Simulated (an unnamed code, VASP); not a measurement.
# FeGe: VASP beside the unnamed code

Wanted: the spread between two codes on one cell, functional and k mesh.

Calculated with the unnamed code; plane waves, with VASP 6.6.1 beside it; single point at PBEsol, DFT+U.

**1. The structure**

The structure is hexagonal, space group P6/mmm (No. 191). The conventional cell has a = 4.998 Å, b = 4.998 Å, c = 4.116 Å, α = 90.00°, β = 90.00°, γ = 120.00°. Nearest to Ge lie 6 Fe at 2.51 Å. Nearest to Ge lie 6 Fe at 2.50 Å. Nearest to Fe lie 6 Ge at 2.50 to 2.51 Å and 4 Fe at 2.50 Å. Farther neighbours are not listed.

**2. The unnamed code: single point, PBEsol, DFT+U**

The unnamed code runs on its default PAW (the set named soft_2) files.

With cell and atoms fixed, the geometry can't cause a difference; cores, projectors, grids and the points listed under the comparison can.

input.yaml

```yaml
crystal:
  lattice:
    - [4.9976023358, 0.0, 0.0]
    - [-2.4988011679, 4.3280505808, 0.0]
    - [0.0, 0.0, 4.11576135]
  atoms:
    - { symbol: Ge, position: [0.6666666667, 0.3333333333, 0.5] }
    - { symbol: Ge, position: [0.3333333333, 0.6666666667, 0.5] }
    - { symbol: Ge, position: [0.0, 0.0, 0.0] }
    - { symbol: Fe, position: [0.0, 0.5, 0.0], spin: 3.0 }
    - { symbol: Fe, position: [0.5, 0.5, 0.0], spin: 3.0 }
    - { symbol: Fe, position: [0.5, 0.0, 0.0], spin: 3.0 }
hamiltonian:
  xc: pbesol
  pseudopotentials: { kind: paw }
  hubbard: { sites: [{ species: Fe, l: d, u_eff: 5.3 }] }
magnetization:
  spin_polarized: true
kpoints:
  mp_grid: { grid: [6, 6, 6] }
scf:
  occupations: { method: gaussian, width: 0.05 }
  n_extra_bands: 11
output:
  forces: true
  stress: true
  eigenvalues: true
  write_density: true
  write_potential: true
  elf: true
  volumetric_format: npy
```

Command:

```sh
$ dft run input.yaml --threads 4 --pin off --max-ram 9216MiB --backend cpu --events-out ev --progress --plain --runs-dir out
```

Numbers of over 12 decimals in the logs are rounded to 6 here.

The log of the run:

```text
Warning: the band count 56 (scf.n_extra_bands) hosts the net moment |M| = 9.0000 μB (N_el = 90) but caps the reachable moment at 2·n_bands − N_el = 22.0000 μB, below the 60 bands that the automatic rule leaves for it — a moment growing past the seed, or the majority channel's smearing tail, pins there with fewer empty majority states than that count leaves; raise or omit scf.n_extra_bands unless the cap is intended
Ge: projections on atomic orbitals take those of the free atom [Ar] 3d10 4s2 4p2, of charge +0.00 (hamiltonian.pseudopotentials.projection_atoms); the dataset's partial waves leave at most 1.2e-6 of an orbital's norm unspanned inside its sphere
Fe: projections on atomic orbitals take those of the free atom [Ne] 3s2 3p6 3d6 4s2, of charge +0.00 (hamiltonian.pseudopotentials.projection_atoms); the dataset's partial waves leave at most 1.1e-6 of an orbital's norm unspanned inside its sphere
scf.n_extra_bands = 11 over 45 filled bands (N_el = 90.0): the run solves 56 bands
Engine: dft, x86_64-unknown-linux-gnu
Pseudopotentials: kind: paw
Pseudopotential: Ge, paw, valence charge 14, recommended cutoff 420 eV (normal), Ge.paw
Pseudopotential: Fe, paw, valence charge 16, recommended cutoff 420 eV (normal), Fe.paw
Functional definition: PBEsol
  exchange = pbesol_x
  correlation = pbesol_c
Crystal: 6 atoms, lattice volume = 89.023 Å³
Basis set: ecut = 420 eV, 1699 PW (Γ), exchange–correlation on 72×72×60 points (8 copies of the dense FFT grid, shifted against one another)
Bands: 56, of which v1, the nominal top of the filled ones, is band 45 counted from 1 (44 counted from 0)
Symmetry: 24 space group operations
Space group: P6/mmm (ITA 191), of the structure as read, at distance tolerance 4.5e-5 Å
Magnetic group: BNS 191.233 (UNI 1463), of the structure as read, at distance tolerance 4.5e-5 Å
k-points: 28 of 216
Non-local potential: Ge, projectors of the file, l = 0: 2, l = 1: 2, l = 2: 3, l = 3: 1
Non-local potential: Fe, projectors of the file, l = 0: 3, l = 1: 2, l = 2: 3, l = 3: 1
PAW form: soft (Blöchl's): semilocal exchange-correlation on the pseudo side does not see the compensation charge
PAW frozen core: Ge, regenerated for the run's functional, and the local potential with it (the file was generated under x = pbe(κ = 0.804, μ = 0.219515), c = pbe(β = 0.066725))
PAW frozen core: Fe, regenerated for the run's functional, and the local potential with it (the file was generated under x = pbe(κ = 0.804, μ = 0.219515), c = pbe(β = 0.066725))
PAW one-centre angular grid: Ge, 590 points (default); XC on 64 Gauss nodes
PAW one-centre angular grid: Fe, 590 points (default); XC on 64 Gauss nodes
Initial density: superposition of atomic densities (chi_scale 0.1, normalization cell)
Starting moments: Σ|m| = 9 μB on 3 of 6 sites
Initial wavefunctions: pseudopotential atomic-orbital guess
Functional: x = pbesol(κ = 0.804, μ = 0.123457), c = pbesol(β = 0.046)
SCF iter   1: F=—  HF=-26096.401359 eV  |F-HF|=—  |Δ(HF+E_count)|=         —  Δρ=3.56e-2 (↑2.79e-2 ↓3.56e-2)  dr2=7.03e0  dr2_m=1.77e-1  M=7.597 μB ∫|m|=8.374 μB  β_m=0.30  ethr=3.10e-3  ⟨swp⟩=6.2  Hψ=10603  notcnv=0  defer=3
preconditioner: auto → Kerker (q_TF=auto, 2.733 Å⁻¹)  [metal: Δε(μ)=0.043 eV  Ē_g=16.260 eV  σ=0.050 eV  W_gap=0.44  n_scr=26 (ndim 8)  ℏωp=32.0 eV  f_vac=0.002  D(μ)=2.64/eV (n_scr^D=20)]
spin=Collinear: Kerker preconditioning applied to the charge; magnetization (m = ρ↑ − ρ↓) channel mixes plain (no charge-response kernel on spin).
SCF iter   2: F=—  HF=-26096.494041 eV  |F-HF|=—  |Δ(HF+E_count)|=   9.27e-2  Δρ=2.68e-2 (↑1.94e-2 ↓2.68e-2)  dr2=3.22e0  dr2_m=1.21e-1  M=7.699 μB ∫|m|=8.652 μB  β_m=1.00  ethr=3.10e-3  ⟨swp⟩=2.3  Hψ=4432  notcnv=0  defer=127
SCF iter   3: F=—  HF=-26096.387719 eV  |F-HF|=—  |Δ(HF+E_count)|=   1.06e-1  Δρ=1.71e-2 (↑1.16e-2 ↓1.71e-2)  dr2=1.02e0  dr2_m=3.74e-2  M=7.808 μB ∫|m|=9.014 μB  β_m=1.00  ethr=3.10e-3  ⟨swp⟩=2.0  Hψ=4085  notcnv=0  defer=127
SCF iter   4: F=—  HF=-26096.306699 eV  |F-HF|=—  |Δ(HF+E_count)|=   8.10e-2  Δρ=8.24e-3 (↑6.86e-3 ↓8.24e-3)  dr2=6.45e-2  dr2_m=3.37e-2  M=8.088 μB ∫|m|=9.226 μB  β_m=1.00  ethr=1.13e-3  ⟨swp⟩=2.4  Hψ=5186  notcnv=0  defer=114
SCF iter   5: F=—  HF=-26096.460668 eV  |F-HF|=—  |Δ(HF+E_count)|=   1.54e-1  Δρ=5.27e-3 (↑2.83e-3 ↓5.27e-3)  dr2=3.99e-2  dr2_m=3.55e-3  M=8.026 μB ∫|m|=9.194 μB  β_m=0.30  ethr=7.16e-5  ⟨swp⟩=2.0  Hψ=4210  notcnv=0  defer=114
SCF iter   6: F=—  HF=-26096.630918 eV  |F-HF|=—  |Δ(HF+E_count)|=   1.70e-1  Δρ=5.90e-3 (↑3.73e-3 ↓5.90e-3)  dr2=2.84e-2  dr2_m=1.18e-2  M=8.064 μB ∫|m|=9.215 μB  β_m=1.00  ethr=4.43e-5  ⟨swp⟩=2.1  Hψ=6217  notcnv=0  defer=110
SCF iter   7: F=—  HF=-26096.789843 eV  |F-HF|=—  |Δ(HF+E_count)|=   1.59e-1  Δρ=6.73e-3 (↑1.60e-3 ↓6.73e-3)  dr2=5.42e-2  dr2_m=6.39e-3  M=7.959 μB ∫|m|=9.105 μB  β_m=0.30  ethr=3.16e-5  ⟨swp⟩=2.1  Hψ=5985  notcnv=0  defer=109
SCF iter   8: F=—  HF=-26096.906112 eV  |F-HF|=—  |Δ(HF+E_count)|=   1.16e-1  Δρ=4.41e-3 (↑1.12e-3 ↓4.41e-3)  dr2=6.47e-3  dr2_m=5.05e-3  M=8.073 μB ∫|m|=9.135 μB  β_m=1.00  ethr=3.16e-5  ⟨swp⟩=2.4  Hψ=4956  notcnv=0  defer=108
[...]
spin=Collinear: Kerker preconditioning applied to the charge; magnetization (m = ρ↑ − ρ↓) channel mixes plain (no charge-response kernel on spin).
[...]
SCF iter   5: F=-26097.383035 eV  HF=-26097.383035 eV  |F-HF|=1.38e-8  |Δ(HF+E_count)|=   2.57e-8  Δρ=3.58e-6 (↑3.03e-6 ↓3.58e-6)  dr2=2.10e-8  dr2_m=7.12e-9  M=8.264 μB ∫|m|=9.035 μB  ethr=1.11e-10  ⟨swp⟩=2.0  Hψ=9824  notcnv=0
SCF iter   6: F=-26097.383035 eV  HF=-26097.383035 eV  |F-HF|=1.38e-8  |Δ(HF+E_count)|=  8.00e-11  Δρ=3.61e-6 (↑3.03e-6 ↓3.61e-6)  dr2=2.11e-8  dr2_m=7.19e-9  M=8.264 μB ∫|m|=9.035 μB  ethr=2.33e-11  ⟨swp⟩=1.0  Hψ=11001  notcnv=0
SCF 2 converged in 6 iterations: F = -26097.383035 eV  dr2 = 2.11e-8
  greatest PAW one-centre occupation: 1.004 electrons in one spin orbital (limit 2), on the Fe atom at site 3 (counted from 0), in its partial waves of l = 1
iter 1 solved again at ethr=2.35e-11 eV; its pass at ethr=3.10e-3 eV (dr2=2.11e-8 eV) is discarded
SCF iter   1: F=—  HF=-26097.383035 eV  |F-HF|=—  |Δ(HF+E_count)|=         —  Δρ=3.61e-6 (↑3.03e-6 ↓3.61e-6)  dr2=2.11e-8  dr2_m=7.19e-9  M=8.264 μB ∫|m|=9.035 μB  β_m=0.30  ethr=2.35e-11  ⟨swp⟩=1.2  Hψ=11691  notcnv=0
preconditioner: auto → Kerker (q_TF=auto, 2.733 Å⁻¹)  [metal: Δε(μ)=0.023 eV  Ē_g=17.276 eV  σ=0.050 eV  W_gap=0.25  n_scr=26 (ndim 8)  ℏωp=32.0 eV  f_vac=0.020  D(μ)=2.57/eV (n_scr^D=20)]
spin=Collinear: Kerker preconditioning applied to the charge; magnetization (m = ρ↑ − ρ↓) channel mixes plain (no charge-response kernel on spin).
SCF iter   2: F=-26097.383035 eV  HF=-26097.383035 eV  |F-HF|=1.04e-8  |Δ(HF+E_count)|=  4.07e-10  Δρ=3.03e-6 (↑2.28e-6 ↓3.03e-6)  dr2=1.57e-8  dr2_m=4.55e-9  M=8.264 μB ∫|m|=9.035 μB  ethr=2.35e-11  ⟨swp⟩=6.3  Hψ=16872  notcnv=0
SCF 3 converged in 2 iterations: F = -26097.383035 eV  dr2 = 1.57e-8
Symmetry: 6 space group operations
k-points: 44 of 216
iter 1 solved again at ethr=1.75e-11 eV; its pass at ethr=1.11e-6 eV (dr2=1.57e-8 eV) is discarded
SCF iter   1: F=—  HF=-26097.383035 eV  |F-HF|=—  |Δ(HF+E_count)|=         —  Δρ=3.03e-6 (↑2.28e-6 ↓3.03e-6)  dr2=1.57e-8  dr2_m=4.55e-9  M=8.264 μB ∫|m|=9.035 μB  ethr=1.75e-11  ⟨swp⟩=1.0  Hψ=21301  notcnv=0
spin=Collinear: Kerker preconditioning applied to the charge; magnetization (m = ρ↑ − ρ↓) channel mixes plain (no charge-response kernel on spin).
SCF iter   2: F=—  HF=-26097.379935 eV  |F-HF|=—  |Δ(HF+E_count)|=   3.10e-3  Δρ=4.45e-4 (↑3.10e-4 ↓4.45e-4)  dr2=3.39e-4  dr2_m=1.11e-5  M=8.294 μB ∫|m|=9.040 μB  ethr=1.11e-6  ⟨swp⟩=1.0  Hψ=19110  notcnv=0
SCF iter   3: F=—  HF=-26097.383005 eV  |F-HF|=—  |Δ(HF+E_count)|=   3.07e-3  Δρ=4.98e-5 (↑3.39e-5 ↓4.98e-5)  dr2=1.17e-5  dr2_m=4.26e-7  M=8.265 μB ∫|m|=9.036 μB  ethr=6.53e-7  ⟨swp⟩=1.0  Hψ=10857  notcnv=0
SCF iter   4: F=—  HF=-26097.383035 eV  |F-HF|=—  |Δ(HF+E_count)|=   2.96e-5  Δρ=1.13e-5 (↑1.04e-5 ↓1.13e-5)  dr2=3.48e-7  dr2_m=2.53e-9  M=8.264 μB ∫|m|=9.035 μB  ethr=1.61e-8  ⟨swp⟩=1.0  Hψ=10219  notcnv=0
an SCF along what the orbitals of the run's state read of its open shells (or to have them read: on a GPU, or by another smearing), with 18 of the crystal's symmetry operations given up (44 k-points in place of 28), reached no lower state that the run goes on to. This is no proof of a minimum
SCF converged after 2 iterations
Stability not told: the SCF's own minimisation came to no verdict on its close; the lowest value that the minimisation read is 3.8e-2 (residual 4.6e-4): no lower mode is shown, and none is ruled out
Magnetization: 8.2639 μB (49.1319 up, 40.8681 down)
Absolute magnetization: 9.0442 μB (∫|ρ↑−ρ↓|, with the PAW one-centre terms)
Spin contamination: 0.5484 ħ² per cell (⟨S²⟩ above its minimum at these occupations)
Per-site moments (μB) at R_I (Å): [(-0.042306, 1.036698), (-0.042306, 1.036698), (-0.102228, 1.030755), (2.805800, 1.030755), (2.805800, 1.030755), (2.805800, 1.030755)]
Free energy (F): -26097.383035 eV
Harris-Foulkes:  -26097.383035 eV  (|F-HF|=1.04e-8)
Internal energy: -26097.379823 eV  (E = F + TS)
E sigma→0 (E₀):  -26097.381429 eV
Entropy (-TS):   -0.003212 eV (-0.535 meV/atom)
Fermi energy:    14.350375 eV
--- Per-component energies (eV) ---
  E_band       = -1105.125301
  E_kinetic    = 1390.176825
  E_local      = -14382.679498  (includes V_loc(G=0)·N_el)
  E_nonlocal   = 1936.892074
  E_hartree    = 6240.699226
  E_xc         = -577.370015
  E_vxc        = -649.834503  (∫ρ·V_xc dr)
  E_hubbard    = 7.494126  (on-site DFT+U / exact-exchange correction)
  E_vhub       = -38.642948  (the Hubbard potential's part of the band-sum identity)
  E_paw        = -9950.082191  (= ΣΔE_a)
  E_vpaw       = -1842.430592  (= ΣTr[D̂ρ^β])
  E_aug_tail   = 0.003374  (compensation charges beyond the density's cutoff)
  E_ewald      = -10765.805157
  E_core_change = 3.291414  (= ΣΔE_core)
  E_smearing   = -0.003212  (= −TS)
  E_closure    = -0.000000  (closes the sum)
  Σ components = -26097.383035   (vs F -26097.383035, Δ=0.00e0)
--- Forces (eV/Å), atoms counted from 1 ---
  atom   1  Ge     0.00000000    -0.00000000     0.00000000
  atom   2  Ge     0.00000000     0.00000000     0.00000000
  atom   3  Ge     0.00000000     0.00000000     0.00000000
  atom   4  Fe    -0.00000000    -0.00000000     0.00000000
  atom   5  Fe     0.00000000     0.00000000     0.00000000
  atom   6  Fe     0.00000000    -0.00000000     0.00000000
  max |Σ_I F_I| component: 2.95e-29 eV/Å
--- Stress (GPa, compression-positive) ---
       11.185166       0.000029       0.000000
       -0.000029      11.185166       0.000000
        0.000000       0.000000      11.118205
  P = ⅓ Tr σ = 11.1628 GPa (111.628 kbar)
--- Band table (eV; the first three rows and the last of 64) ---
  k-point 0 ↑: bands = [... 41 lower, 9.8406, 9.8406, 10.8902, 11.1762, 11.1762, 11.3155, 12.1091, 13.8026, ... 7 higher]
  k-point 1 ↑: bands = [... 41 lower, 9.8211, 9.8211, 9.8989, 11.3165, 11.4285, 11.4285, 12.7107, 13.4204, ... 7 higher]
  k-point 2 ↑: bands = [... 41 lower, 9.8298, 9.8298, 10.2768, 11.3171, 11.9627, 11.9627, 12.4384, 12.4384, ... 7 higher]
  k-point 31 ↓: bands = [... 41 lower, 14.1171, 14.1171, 14.9191, 16.2461, 16.8557, 16.8557, 17.0761, 17.4298, ... 7 higher]
Occupation matrices written to <dir>
```

Run time: 50 s. Hardware: 4 threads of Intel Xeon at 2.60GHz (Ice Lake), shared host; peak memory 1.7 GiB; 3.1 min of CPU time.

Reading the cycles: dr2 is the Hartree energy of the density residual (eV), the measure of convergence; HF is the Harris–Foulkes estimate of the energy, which meets the free energy F at convergence.

The run ends at a pressure of 11.16 GPa.

(Part 1 of 2 ends here.)

[Lines on the potential files, build, host, timing and source positions are cut from VASP's logs without a mark.]

[Logs are printed without paths, hosts, clocks, repeated set-up lines and the standing remarks that a program may print on its own settings, such as how far it seeks lower states.]

[Hosts, paths, dates, database ids (printed as entryN), source tags and the programs' standing remarks are cut or masked in the printed files.]
